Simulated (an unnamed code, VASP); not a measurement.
**TiSe2: VASP beside the unnamed code**

Wanted: the spread between two codes on one cell, functional and k mesh. The structure shown is the start of the unnamed-code relaxation below; VASP solves that cell, so the two are compared at the walk's first step.

Calculated with the unnamed code; plane waves, with VASP 6.6.1 beside it; PBE.

## Step 1: The structure

The cell holds 3 atoms: 2 Se and 1 Ti. Its edges and angles: a = 3.592 Å, b = 6.222 Å, c = 30.260 Å, α = 90.0°, β = 90.0°, γ = 30.0°. Vacuum lies along c. The height across the vacuum is the one that the program set for its solve, not the one typed.

## Step 2: unnamed code: relaxation, PBE

The unnamed code runs on its default PAW (the set named soft_2) files.

The two programs are compared at the cell with which this relaxation starts, whose forces are those of its first step.

input.yaml

```yaml
crystal:
  lattice:
    - [3.59247676, 0.0, 0.0]
    - [5.38871512, 3.11117612, 0.0]
    - [0.0, 0.0, 19.01053585]
  atoms:
    - { symbol: Se, position: [0.0, 0.33333333, 0.41504123] }
    - { symbol: Se, position: [0.0, 0.33333333, 0.58495877] }
    - { symbol: Ti, position: [0.0, 0.0, 0.5] }
  periodic: [true, true, false]
kpoints:
  mp_grid: { grid: [14, 14, 1] }
scf:
  occupations: { method: fermi_dirac, width: 0.05 }
hamiltonian:
  xc: pbe
  pseudopotentials: { kind: paw }
output:
  forces: true
  stress: true
relax:
  f_tol: 0.02
  max_steps: 50
  cell: {}
```

On the command line:

```console
$ dft run input.yaml --threads 4 --pin off --max-ram 8192MiB --backend cpu --events-out ev --progress --plain --runs-dir out
```

Numbers of over 12 decimals in the logs are rounded to 6 here.

Log:

```text
Warning: crystal.periodic: the lattice vector that does not repeat stood 0.000° off the slab's normal, 19.011 Å along it as the deck builds it. The run solves the slab on a vector along the normal, 30.260 Å long, with every atom where it was (on the deck's vector they left 15.78 Å outside them, and the widest stretch free of ions among them is 1.62 Å). A fractional position that the run reports is one of the run's ce [...]
[...]
relax step   2: F+E_penalty+E_count = -13440.83378315 eV  Δ(F+E_penalty+E_count) = -5.450e-2 eV  max|allowed force component| = 8.890e-2 eV/Å  Δτ_max = 0.0047 Å  P = -0.122 N/m  Ω = 321.228 Å³  energy of the carried Pulay correction = +2.345e-4 eV  fix = [c, alpha, beta]  reactions: c -0.000 N/m  (9 SCF iters, dr2 threshold 3.00e-7 eV, accepted)
[...]
relax step   3: F+E_penalty+E_count = -13440.83163257 eV  Δ(F+E_penalty+E_count) = +2.151e-3 eV  max|allowed force component| = 1.800e-1 eV/Å  Δτ_max = 0.0257 Å  P = +0.077 N/m  Ω = 317.679 Å³  energy of the carried Pulay correction = +2.850e-4 eV  fix = [c, alpha, beta]  (6 SCF iters, dr2 threshold 3.00e-7 eV, rejected (line search))
[...]
relax step   4: F+E_penalty+E_count = -13440.83479154 eV  Δ(F+E_penalty+E_count) = -1.008e-3 eV  max|allowed force component| = 5.241e-4 eV/Å  Δτ_max = 0.0090 Å  P = +0.002 N/m  Ω = 319.659 Å³  energy of the carried Pulay correction = +2.568e-4 eV  fix = [c, alpha, beta]  reactions: c +0.000 N/m  (9 SCF iters, accepted)
[...]
relax step   5: F+E_penalty+E_count = -13440.83447924 eV  Δ(F+E_penalty+E_count) = +3.123e-4 eV  max|allowed force component| = 3.983e-4 eV/Å  Δτ_max = 0.0000 Å  P = +0.005 N/m  Ω = 319.659 Å³  fix = [c, alpha, beta]  reactions: c +0.000 N/m  stress off target by 4.89e-3 N/m on what of the cell is left free  SCF on the basis re-selected at this cell (its energy is not comparable with the rows above)  (7 SCF iters)
basis re-selected at this cell: Δ(F+E_penalty+E_count) = +3.123e-4 eV, ΔP = +0.003 N/m vs the last step (what re-selecting the basis moved, of the pressure what is left beyond the Pulay correction that the steps carried, after the strain that the cell walked since its last selection, with what the two solves' SCF thresholds leave and, on support functions, any second-order correction that the steps lacked; it is no measure of the basis error at this ecutwfc). The dense FFT grid was sized anew with the basis: this SCF ran on 24×45×216 points, the steps before it on 25×45×216, so part of this shift can come from that change (see relax.cell in the input reference). [rest of the remark cut]
SCF converged after 7 iterations
Free energy (F): -13440.834479 eV
Harris-Foulkes:  -13440.834479 eV  (|F-HF|=2.73e-11)
Internal energy: -13440.834144 eV  (E = F + TS)
E sigma→0 (E₀):  -13440.834311 eV
Entropy (-TS):   -0.000336 eV (-0.112 meV/atom)
Fermi energy:    -5.865333 eV
--- Per-component energies (eV) ---
  E_band       = -1581.091382
  E_kinetic    = 508.860311
  E_local      = -103226.928102  (includes V_loc(G=0)·N_el)
  E_nonlocal   = -1184.489661
  E_hartree    = 51185.875565
  E_xc         = -306.389146
  E_vxc        = -318.889165  (∫ρ·V_xc dr)
  E_paw        = -4869.259506  (= ΣΔE_a)
  E_vpaw       = 268.605478  (= ΣTr[D̂ρ^β])
  E_aug_tail   = -0.001115  (compensation charges beyond the density's cutoff)
  E_ewald      = 44451.497510
  E_smearing   = -0.000336  (= −TS)
  E_closure    = 0.000000  (closes the sum)
  Σ components = -13440.834479   (vs F -13440.834479, Δ=0.00e0)
--- Forces (eV/Å), atoms counted from 1 ---
  atom   1  Se    -0.00000000    -0.00000000     0.00039834
  atom   2  Se    -0.00000000    -0.00000000    -0.00039834
  atom   3  Ti    -0.00000000     0.00000000     0.00000000
  max |Σ_I F_I| component: 1.41e-16 eV/Å
--- 2D stress c σ (N/m, compression-positive) ---
        0.004890      -0.000000      -0.000000
       -0.000000       0.004890       0.000000
       -0.000000       0.000000       0.000000
  P = ½ c Tr σ = 0.0049 N/m
--- Relaxed structure (4 steps of the walk, 3 accepted, 1 SCFs on fresh bases) ---
  F+E_penalty+E_count = -13440.83447924 eV   max|allowed force component| = 3.983e-4 eV/Å   (the final SCF, on the basis selected at the relaxed cell)
  cell:  # Å, volume = 319.6594 Å³
    - [3.492535, 1.1225770896907134e-8, 0]
    - [5.238802, 3.024624, 0]
    - [0, 0, 30.260447]
  atoms:
    - { symbol: Se, position: [-1.1102230246251565e-16, 0.333333, 0.260600] }
    - { symbol: Se, position: [-1.1102230246251565e-16, 0.333333, 0.367631] }
    - { symbol: Ti, position: [0, -1.2335811063042612e-17, 0.314115] }
```

Run time: 28 s. Hardware: 4 threads of AMD EPYC 7R13 (Zen 3), shared host; peak memory 0.83 GiB.

The column dr2 measures how far the density is from self-consistency, as an energy; F and HF (Harris–Foulkes) agree once it is small.

## Step 3: VASP: single point, PBE, start cell

The same cell, functional, mesh and smearing now go to VASP, with its own data sets.

Lines of VASP's logs that name or quote its potential files are left out.

INCAR

```
SYSTEM = TiSe2
PREC = Accurate
ENCUT = 400
EDIFF = 1E-06
NELM = 120
ISMEAR = -1
SIGMA = 0.05
LREAL = .FALSE.
ALGO = Normal
GGA = PE
NBANDS = 18
LASPH = .TRUE.
LORBIT = 11
LWAVE = .FALSE.
LCHARG = .FALSE.
ISIF = 2
LDIPOL = .TRUE.
IDIPOL = 3
DIPOL = 0.5 0.5 0.314
LVHAR = .TRUE.
GGA_COMPAT = .FALSE.
EFERMI = MIDGAP
NELMDL = -8
KPAR = 2
```

POSCAR

```
TiSe2
1.0
    3.5924770000      0.0000000000      0.0000000000
    5.3887150000      3.1111760000      0.0000000000
    0.0000000000      0.0000000000     30.2604470000
Se Ti
2 1
Direct
    0.0000000000      0.3333333333      0.2607415548
    0.0000000000      0.3333333333      0.3674889535
    0.0000000000      0.0000000000      0.3141152541
```

KPOINTS

```
Automatic mesh
0
Gamma
14 14 1
0 0 0
```

Potentials, in the order of the species: Se and Ti_sv (PBE family, release 64).

On the command line:

```console
$ mpirun -np 2 vasp_std
```

Log:

```text
[banner, memory and clock lines left out]
running    2 mpi-ranks, on    1 nodes
 distrk:  each k-point on    1 cores,    2 groups
 distr:  one band on    1 cores,    1 groups

 POSCAR found type information on POSCAR SeTi
 POSCAR found :  2 types and       3 ions
 LDA part: xc-table for (Slater+PW92), standard interpolation
 POSCAR, INCAR and KPOINTS ok, starting setup
 FFT: planning ... GRIDC
 FFT: planning ... GRID_SOFT
 FFT: planning ... GRID
 WAVECAR not read
 entering main loop
       N       E                     dE             d eps       ncg     rms          rms(c)
DAV:   1     0.150607652875E+03    0.15061E+03   -0.93610E+03  1072   0.807E+02
DAV:   2     0.197021806121E+01   -0.14864E+03   -0.14609E+03  1180   0.221E+02
DAV:   3    -0.202084384461E+02   -0.22179E+02   -0.22121E+02  1572   0.773E+01
DAV:   4    -0.211475408273E+02   -0.93910E+00   -0.93612E+00  1168   0.151E+01
DAV:   5    -0.212203501387E+02   -0.72809E-01   -0.72760E-01  1334   0.334E+00
DAV:   6    -0.212214638953E+02   -0.11138E-02   -0.11137E-02  1182   0.437E-01
DAV:   7    -0.212214910974E+02   -0.27202E-04   -0.27202E-04  1344   0.642E-02
DAV:   8    -0.212214912975E+02   -0.20006E-06   -0.19963E-06  1158   0.638E-03    0.119E+01
DAV:   9    -0.206719974515E+02    0.54949E+00   -0.44724E+01  1120   0.441E+01    0.171E+01
DAV:  10    -0.186190106609E+02    0.20530E+01   -0.53476E+01  1194   0.430E+01    0.640E+00
DAV:  11    -0.177853685540E+02    0.83364E+00   -0.32789E+00   994   0.140E+01    0.145E+00
DAV:  12    -0.177971488200E+02   -0.11780E-01   -0.26214E-01  1242   0.322E+00    0.128E+00
DAV:  13    -0.177878884443E+02    0.92604E-02   -0.79212E-02  1022   0.221E+00    0.202E-01
DAV:  14    -0.177892698681E+02   -0.13814E-02   -0.11090E-02   998   0.864E-01    0.297E-01
[...]
DAV:  20    -0.177879303508E+02   -0.72713E-04   -0.34788E-06   908   0.928E-03    0.272E-03
DAV:  21    -0.177879704818E+02   -0.40131E-04   -0.12651E-06   858   0.401E-03    0.326E-03
DAV:  22    -0.177880002100E+02   -0.29728E-04   -0.21643E-06   896   0.956E-03    0.116E-03
DAV:  23    -0.177880098555E+02   -0.96455E-05   -0.39658E-07   830   0.238E-03    0.156E-03
DAV:  24    -0.177880157538E+02   -0.58984E-05   -0.42743E-07   716   0.432E-03    0.389E-04
DAV:  25    -0.177880177884E+02   -0.20346E-05   -0.54618E-08   554   0.104E-03    0.600E-04
DAV:  26    -0.177880201402E+02   -0.23518E-05   -0.11371E-07   618   0.156E-03    0.207E-04
DAV:  27    -0.177880205441E+02   -0.40390E-06   -0.93587E-09   532   0.491E-04
   1 F= -.17788021E+02 E0= -.17787844E+02  d E =-.353279E-03
```

From OUTCAR (step 3):

```text
ion  position               nearest neighbor table
   1  0.000  0.333  0.261-   3 2.63   3 2.63   3 2.63
   2  0.000  0.333  0.367-   3 2.63   3 2.63   3 2.63
   3  0.000  0.000  0.314-   1 2.63   2 2.63   1 2.63   2 2.63   1 2.63   2 2.63

  LATTYP: Found a hexagonal cell.
 ALAT       =     3.5924769516
 C/A-ratio  =     8.4232821553

 Subroutine GETGRP returns: Found 12 space group operations
 (whereof  6 operations were pure point group operations)

The static configuration has the point symmetry C_3v.
 The point group associated with its full space group is D_3h.

 Found     24 irreducible k-points:

   k-points           NKPTS =     24   k-points in BZ     NKDIM =     24   number of bands    NBANDS=     18

   dimension x,y,z NGX =    24 NGY =   42 NGZ =  200
   dimension x,y,z NGXF=    48 NGYF=   84 NGZF=  400

   ENCUT  =  400.0 eV  29.40 Ry    5.42 a.u.   5.86 10.15 49.35*2*pi/ulx,y,z

   NELECT =      24.0000    total number of electrons

 k-points in reciprocal lattice and weights: Automatic mesh
   0.00000000  0.00000000  0.00000000       0.005
   0.07142857 -0.00000000  0.00000000       0.031
   0.14285714 -0.00000000  0.00000000       0.031
   0.21428571 -0.00000000  0.00000000       0.031
   0.28571429 -0.00000000  0.00000000       0.031
   0.35714286 -0.00000000  0.00000000       0.031
   0.42857143 -0.00000000  0.00000000       0.031
   0.50000000 -0.00000000  0.00000000       0.015
   0.00000000  0.07142857  0.00000000       0.031
[...]
0.00000000  0.28571429  0.00000000       0.031
  -0.35714286  0.28571429  0.00000000       0.031

 dipolmoment           0.000000      0.000000      0.000005 electrons x Angstroem

 average (electrostatic) potential at core
       1 -61.4011       2 -61.4011       3 -85.3540

 E-fermi :  -3.9136

 k-point     1 :       0.0000    0.0000    0.0000
  band No.  band energies     occupation
    ...
      8      -5.2080      2.00000
      9      -5.2080      2.00000
     10      -4.5967      2.00000
     11      -4.3680      1.99977
     12      -4.3680      1.99977
     13      -2.7420      0.00000
     14      -1.3649      0.00000
     15      -1.3649      0.00000
     16      -1.1853      0.00000
     17      -1.1853      0.00000
    ...

 k-point     2 :       0.0714   -0.0000    0.0000
  band No.  band energies     occupation
    ...
      8      -5.7100      2.00000
      9      -5.1415      2.00000
     10      -5.0171      2.00000
     11      -4.6499      2.00000
     12      -4.2399      1.99708
     13      -2.9011      0.00000
     14      -1.6611      0.00000
     15      -1.5087      0.00000
     16      -1.3965      0.00000
     17      -1.1654      0.00000
    ...

 k-point     3 :       0.1429   -0.0000    0.0000
  band No.  band energies     occupation
    ...
      8      -6.7117      2.00000
      9      -5.8189      2.00000
     10      -5.2938      2.00000
     11      -5.1136      2.00000
     12      -4.2522      1.99771
     13      -3.3112      0.00001
     14      -1.8600      0.00000
     15      -1.7230      0.00000
     16      -1.6892      0.00000
     17      -0.7720      0.00000
    ...

  Total       -1.9930859     -1.9930854     -0.7895162      0.0000003      0.0000000      0.0000000
  in kB       -9.4415364     -9.4415344     -3.7400526      0.0000015      0.0000000      0.0000000
  external PRESSURE =      -7.5410411 kB  Pullay stress =       0.0000000 kB

  energy-cutoff  :      400.00
  volume of cell :      338.22
      direct lattice vectors                 reciprocal lattice vectors
     3.592477000  0.000000000  0.000000000     0.278359472 -0.482132756  0.000000000
     5.388715000  3.111176000  0.000000000     0.000000000  0.321421867  0.000000000
     0.000000000  0.000000000 30.260447000     0.000000000  0.000000000  0.033046438

 POSITION                                       TOTAL-FORCE (eV/Angst)
 -----------------------------------------------------------------------------------
      1.79624      1.03706      7.89016         0.000000      0.000000      0.219317
      1.79624      1.03706     11.12038         0.000000      0.000000     -0.219317
      0.00000      0.00000      9.50527        -0.000000     -0.000000      0.000000
 -----------------------------------------------------------------------------------
    total drift:                               -0.000005      0.000002      0.000040

  FREE ENERGIE OF THE ION-ELECTRON SYSTEM (eV)
  ---------------------------------------------------
  free  energy   TOTEN  =       -17.7880205441 eV

  energy  without entropy=      -17.7876672656  energy(sigma->0) =      -17.78784390

 vacuum level on the upper side and lower side of the slab         1.999         1.999

 total charge
# of ion       s       p       d       tot
------------------------------------------
    1        1.472   2.328   0.028   3.828
    2        1.472   2.328   0.028   3.828
    3        2.165   6.126   1.801  10.091
--------------------------------------------------
tot          5.110  10.781   1.858  17.748

[... 3 further parts left out ...]
```

This run has no spin polarisation, so a moment on Ti, if there is one, isn't seen. The gap is read on the k-mesh alone, so it is an upper bound where the band edges lie off the mesh.

## Step 4: Comparison

Known differences besides the potentials themselves: the unnamed code cuts the interaction across the vacuum, VASP repeats the sheet with a dipole correction (LDIPOL); the data sets hold 44 valence electrons in the unnamed code (on its default PAW (the set named soft_2) files) and 24 in VASP; the unnamed code takes its cutoff from its data sets, VASP runs at 400 eV. Total energies have different zeros and are not compared.

Forces (eV/Å; atoms numbered as in POSCAR):

```tsv
atom	unnamed code x, y, z	VASP x, y, z
Se1	0.000, 0.000, 0.240	0.000, 0.000, 0.219
Se2	0.000, 0.000, -0.240	0.000, 0.000, -0.219
Ti3	0.000, 0.000, 0.000	0.000, 0.000, 0.000
```

The forces differ by 9.7 meV/Å r.m.s., which is 9.4 % of the r.m.s. force of 0.103 eV/Å (both taken over all components). Where the cell holds vacuum, a pressure given here is an average over it and none of the material.

## Step 5: What came out

```json
{"r.m.s. force difference (single point, PBE, start cell)": "9.7 meV/Å"}
```

**Reading.** The r.m.s. force difference is 9.7 meV/Å (single point, PBE, start cell), within the 12 meV/Å picked in this series as the mark of a large difference. The data sets hold unlike numbers of valence electrons (44 in the unnamed code and 24 in VASP), so part of the differences may come from the potentials. How closely two codes agree says nothing of how well the functional describes the real material.

[Lines on the potential files, build, host, timing and source positions are cut from VASP's logs without a mark.]

[Logs are printed without paths, hosts, clocks, repeated set-up lines and the standing remarks that a program may print on its own settings, such as how far it seeks lower states.]

[Hosts, paths, dates, database ids (printed as entryN), source tags and the programs' standing remarks are cut or masked in the printed files.]

[VASP runs that did not converge can be left out without a line of their own.]
